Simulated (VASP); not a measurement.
# ZnNi (Pm-3m) in VASP: single point with PBEsol

Aim: the single point of ZnNi with PBEsol.

All numbers are computed with VASP 6.6.1; they aren't measurements. Logs are shortened: lines on timing, memory, paths and dates and some standing lists are left out, and cuts for length are marked.

**1. The cell of the first run**

The structure is cubic, space group Pm-3m (No. 221). Conventional cell: a = 2.908 Å, b = 2.908 Å, c = 2.908 Å, α = 90.00°, β = 90.00°, γ = 90.00°. Within 3.3 Å of Zn (site symmetry m-3m) lie 8 Ni at 2.52 Å and 6 Zn at 2.91 Å. Within 3.3 Å of Ni (site symmetry m-3m) lie 8 Zn at 2.52 Å and 6 Ni at 2.91 Å.

**2. Single point, PBEsol, collinear spin, ferromagnetic start**

Input file INCAR:

```
ALGO = Normal
EDIFF = 1E-6
ENCUT = 520
GGA = PS
ISIF = 2
ISMEAR = -1
ISPIN = 2
LASPH = True
LCHARG = False
LMAXMIX = 4
LORBIT = 11
LREAL = False
LWAVE = False
MAGMOM = 0 1.5
NBANDS = 22
NELM = 150
PREC = Accurate
SIGMA = 0.05
```

Input file KPOINTS:

```
k-points
0
Gamma
  13 13 13
```

Input file POSCAR:

```
ZnNi
1.0
    2.9083000000      0.0000000000      0.0000000000
    0.0000000000      2.9083000000      0.0000000000
    0.0000000000      0.0000000000      2.9083000000
Zn Ni
1 1
Direct
    0.5000000000      0.5000000000      0.5000000000
    0.0000000000      0.0000000000      0.0000000000
```

Potentials or basis: VASP PAW PBE potentials, release 64 (Zn, Ni).

Launch:

```sh
$ cat potpaw_PBE.64/Zn/POTCAR potpaw_PBE.64/Ni/POTCAR > POTCAR
$ mpirun -np 1 vasp_std > vasp.out
```

OUTCAR:

```text
EDIFF = 1E-6
   ENCUT = 520
   GGA = PS
   ISIF = 2
   ISMEAR = -1
   ISPIN = 2
   LASPH = True
   LORBIT = 11
   LREAL = False
   NELM = 150
   PREC = Accurate

 ion  position               nearest neighbor table
   1  0.500  0.500  0.500-   2 2.52   2 2.52   2 2.52   2 2.52   2 2.52   2 2.52   2 2.52   2 2.52

   2  0.000  0.000  0.000-   1 2.52   1 2.52   1 2.52   1 2.52   1 2.52   1 2.52   1 2.52   1 2.52

  LATTYP: Found a simple cubic cell.
 ALAT       =     2.9083000000

  Lattice vectors:

 A1 = (   2.9083000000,   0.0000000000,   0.0000000000)
 A2 = (   0.0000000000,   2.9083000000,   0.0000000000)
 A3 = (   0.0000000000,   0.0000000000,   2.9083000000)

Analysis of symmetry for initial positions (statically):
=====================================================================
 Subroutine PRICEL returns:
 Original cell was already a primitive cell.

 Routine SETGRP: Setting up the symmetry group for a
 simple cubic supercell.

 Subroutine GETGRP returns: Found 48 space group operations
 (whereof 48 operations were pure point group operations)
 out of a pool of 48 trial point group operations.

The static configuration has the point symmetry O_h .

Analysis of symmetry for dynamics (positions and initial velocities):
=====================================================================
 Subroutine PRICEL returns:
 Original cell was already a primitive cell.

 Routine SETGRP: Setting up the symmetry group for a
 simple cubic supercell.

 Subroutine GETGRP returns: Found 48 space group operations
 (whereof 48 operations were pure point group operations)
 out of a pool of 48 trial point group operations.

The dynamic configuration has the point symmetry O_h .

Analysis of structural, dynamic, and magnetic symmetry:
=====================================================================
 Subroutine PRICEL returns:
 Original cell was already a primitive cell.

 Routine SETGRP: Setting up the symmetry group for a
 simple cubic supercell.

 Subroutine GETGRP returns: Found 48 space group operations
 (whereof 48 operations were pure point group operations)
 out of a pool of 48 trial point group operations.

The overall configuration has the point symmetry O_h .

 Subroutine INISYM returns: Found 48 space group operations
 (whereof 48 operations are pure point group operations),
 and found     1 'primitive' translations

----------------------------------------------------------------------------------------

                                     Primitive cell

  volume of cell :      24.5990

  direct lattice vectors                    reciprocal lattice vectors
     2.908300000  0.000000000  0.000000000     0.343843482  0.000000000  0.000000000
     0.000000000  2.908300000  0.000000000     0.000000000  0.343843482  0.000000000
     0.000000000  0.000000000  2.908300000     0.000000000  0.000000000  0.343843482

  length of vectors
     2.908300000  2.908300000  2.908300000     0.343843482  0.343843482  0.343843482

  position of ions in fractional coordinates (direct lattice)
     0.500000000  0.500000000  0.500000000
     0.000000000  0.000000000  0.000000000

  ion indices of the primitive-cell ions
   primitive index   ion index
                 1           1
                 2           2

----------------------------------------------------------------------------------------

 KPOINTS: k-points

Automatic generation of k-mesh.
 Grid dimensions read from file:
 generate k-points for:   13   13   13

 Generating k-lattice:

  Cartesian coordinates                     Fractional coordinates (reciprocal lattice)
     0.026449499  0.000000000  0.000000000     0.076923077  0.000000000  0.000000000
     0.000000000  0.026449499  0.000000000     0.000000000  0.076923077  0.000000000
     0.000000000  0.000000000  0.026449499     0.000000000  0.000000000  0.076923077

  Length of vectors
     0.026449499  0.026449499  0.026449499

  Shift w.r.t. Gamma in fractional coordinates (k-lattice)
     0.000000000  0.000000000  0.000000000

 Subroutine IBZKPT returns following result:
 ===========================================

 Found     84 irreducible k-points:

 Following reciprocal coordinates:
            Coordinates               Weight
  0.000000  0.000000  0.000000      1.000000
  0.076923  0.000000  0.000000      6.000000
  0.153846  0.000000  0.000000      6.000000
  0.230769  0.000000  0.000000      6.000000
  0.307692  0.000000  0.000000      6.000000
  0.384615  0.000000  0.000000      6.000000
[... 16 lines left out ...]
  0.307692  0.307692  0.000000     12.000000
  0.384615  0.307692  0.000000     24.000000
 [... further k-points ...]
   k-points           NKPTS =     84   k-points in BZ     NKDIM =     84   number of bands    NBANDS=     22
   number of dos      NEDOS =    301   number of ions     NIONS =      2
   total plane-waves  NPLWV =  13824
   dimension x,y,z NGX =    24 NGY =   24 NGZ =   24
   dimension x,y,z NGXF=    48 NGYF=   48 NGZF=   48
   ions per type =               1   1
   NGX,Y,Z   is equivalent  to a cutoff of  13.72, 13.72, 13.72 a.u.
   NGXF,Y,Z  is equivalent  to a cutoff of  27.44, 27.44, 27.44 a.u.
 SYSTEM =  unknown system
   PREC   = accura    normal or accurate (medium, high low for compatibility)
   ISTART =      0    job   : 0-new  1-cont  2-samecut
   ICHARG =      2    charge: 1-file 2-atom 10-const
   ISPIN  =      2    spin polarized calculation?
   LNONCOLLINEAR =      F non collinear calculations
   LSORBIT =      F    spin-orbit coupling
   LASPH  =      T    aspherical Exc in radial PAW
   ENCUT  =  520.0 eV  38.22 Ry    6.18 a.u.   5.41  5.41  5.41*2*pi/ulx,y,z
   NELM   =    150;   NELMIN=  2; NELMDL= -5     # of ELM steps
   EDIFF  = 0.1E-05   stopping-criterion for ELM
   LREAL  =      F    real-space projection
   EDIFFG = 0.1E-04   stopping-criterion for IOM
   NSW    =      0    number of steps for IOM
   IBRION =     -1    ionic relax: 0-MD 1-quasi-New 2-CG
   NFREE  =      0    steps in history (QN), initial steepest desc. (CG)
   ISIF   =      2    stress and relaxation
   ISYM   =      2    0-nonsym 1-usesym 2-fastsym
   POTIM  = 0.5000    time-step for ionic-motion
   TEBEG  =    0.0;   TEEND  =   0.0 temperature during run
   PSTRESS=    0.0 pullay stress
   NELECT =      22.0000    total number of electrons
   NUPDOWN=      -1.0000    fix difference up-down
   EMIN   =  10.00;   EMAX   =-10.00  energy-range for DOS
   EFERMI =   0.00;   METHOD = LEGACY
   ISMEAR =    -1;   SIGMA  =   0.05  broadening in eV -4-tet -1-fermi 0-gaus
   EFERMI_NEDOS =   21; number of points for ismear=-14 and -15
   IALGO  =     38    algorithm
   IMIX   =      4    mixing-type and parameters
     AMIX     =   0.40;   BMIX     =  1.00
     AMIX_MAG =   1.60;   BMIX_MAG =  1.00
  volume/ion in A,a.u.               =      12.30        83.00
  Fermi-wavevector in a.u.,A,eV,Ry     =   1.577284  2.980634 33.848905  2.487824
  Thomas-Fermi vector in A             =   2.677989
   LORBIT       =     11    0 simple, 1 ext, 2 COOP (PROOUT), +10 PAW based schemes
   GGA     = PS    functional components
   LHFCALC =     F    Hartree Fock is set to
   AEXX    =    0.0000 exact exchange contribution
   IVDW    =     0    specifies the selected vdW correction
   LEPSILON=     F    determine dielectric tensor
   LRPA    =     F    only Hartree local field effects (RPA)
 spin polarized calculation
  energy-cutoff  :      520.00
  volume of cell :       24.60
 maximum number of plane-waves:       691
 NGX is ok and might be reduce to    24
   NGX = 11   NGY = 11   NGZ = 11

 number of electron      21.9999998 magnetization       0.0042975

 Free energy of the ion-electron system (eV)
  ---------------------------------------------------
  ext. energy  EPLUGINS =         0.00000000
  ---------------------------------------------------
  free energy    TOTEN  =        -8.19918433 eV

  energy without entropy =       -8.18749905  energy(sigma->0) =       -8.19334169

 E-fermi :   5.7014     XC(G=0): -12.7777

 val. band max:        5.6942064875   @ k =   0.4615   0.2308   0.0769
 cond. band min:       5.7189440013   @ k =   0.4615   0.1538   0.1538
 fundamental gap:      0.0247375138
 Fermi energy:         5.7014098561

 spin component 1

 k-point     1 :       0.0000    0.0000    0.0000
  band No.  band energies     occupation
      1      -4.2192      1.00000
      2      -1.7476      1.00000
      3      -1.7476      1.00000
      4      -0.9973      1.00000
      5      -0.9973      1.00000
      6      -0.9973      1.00000
[... 14 lines left out ...]
     21      32.2925      0.00000
     22      32.2925      0.00000
[... 552 lines left out ...]
  band No.  band energies     occupation
      1      -1.7809      1.00000
      2      -1.6065      1.00000
      3      -1.2149      1.00000
      4      -1.1498      1.00000
      5      -1.0196      1.00000
      6       0.4401      1.00000
[... 14 lines left out ...]
     21      30.1938      0.00000
     22      30.5705      0.00000

 [... further k-points ...]

 spin component 2

 k-point     1 :       0.0000    0.0000    0.0000
  band No.  band energies     occupation
      1      -4.2190      1.00000
      2      -1.7476      1.00000
      3      -1.7476      1.00000
      4      -0.9974      1.00000
      5      -0.9974      1.00000
      6      -0.9974      1.00000
[... 14 lines left out ...]
     21      32.2934      0.00000
     22      32.2934      0.00000
[... 552 lines left out ...]
  band No.  band energies     occupation
      1      -1.7808      1.00000
      2      -1.6065      1.00000
      3      -1.2149      1.00000
      4      -1.1499      1.00000
      5      -1.0197      1.00000
      6       0.4403      1.00000
[... 14 lines left out ...]
     21      30.1943      0.00000
     22      30.5711      0.00000

 [... further k-points ...]

------------------------ aborting loop because EDIFF is reached ----------------------------------------

  FORCE on cell =-STRESS in cart. coord.  units (eV):
  Direction    XX          YY          ZZ          XY          YZ          ZX
  --------------------------------------------------------------------------------------
  -------------------------------------------------------------------------------------
  Total       -1.4648842     -1.4648842     -1.4648842      0.0000000      0.0000000     -0.0000000
  in kB      -95.4105208    -95.4105208    -95.4105208      0.0000000      0.0000000     -0.0000000
  external PRESSURE =     -95.4105208 kB  Pullay stress =       0.0000000 kB

 VOLUME and BASIS-vectors are now :
 -----------------------------------------------------------------------------
  energy-cutoff  :      520.00
  volume of cell :       24.60
      direct lattice vectors                 reciprocal lattice vectors
     2.908300000  0.000000000  0.000000000     0.343843482  0.000000000  0.000000000
     0.000000000  2.908300000  0.000000000     0.000000000  0.343843482  0.000000000
     0.000000000  0.000000000  2.908300000     0.000000000  0.000000000  0.343843482

 POSITION                                       TOTAL-FORCE (eV/Angst)
 -----------------------------------------------------------------------------------
      1.45415      1.45415      1.45415         0.000000      0.000000      0.000000
      0.00000      0.00000      0.00000         0.000000      0.000000      0.000000
 -----------------------------------------------------------------------------------
    total drift:                                0.000000      0.000000     -0.000000

  FREE ENERGIE OF THE ION-ELECTRON SYSTEM (eV)
  ---------------------------------------------------
  free  energy   TOTEN  =        -8.1991843319 eV

  energy  without entropy=       -8.1874990469  energy(sigma->0) =       -8.19334169

 total charge

# of ion       s       p       d       tot
------------------------------------------
    1        0.601   0.539   9.744  10.884
    2        0.415   0.407   8.425   9.247
--------------------------------------------------
tot          1.016   0.946  18.169  20.131

 magnetization (x)

# of ion       s       p       d       tot
------------------------------------------
    1       -0.000   0.000  -0.000  -0.000
    2        0.000   0.000   0.003   0.004
--------------------------------------------------
tot          0.000   0.000   0.003   0.004
```

Run time: 33 s. Hardware: 1 thread of AMD EPYC 9R45 (Zen 5), shared host; peak memory 0.17 GiB.

Results:

| Quantity | Value |
| --- | --- |
| Free energy | -8.1992 eV |
| Pressure | -9.5 GPa |
| Band gap on the k mesh | zero (filled and empty bands overlap) |
| Net moment | 0.00 μB per cell |
| Valence electrons inside the program's atomic spheres | Zn 10.88; Ni 9.25 |

Caveat: the cell stands under tension; the moments typed at the start vanished in this run; the PAW data sets were made with another functional, which shifts forces and pressure a little.

The gap in the log of VASP goes by the Fermi energy; the results here count the filled bands.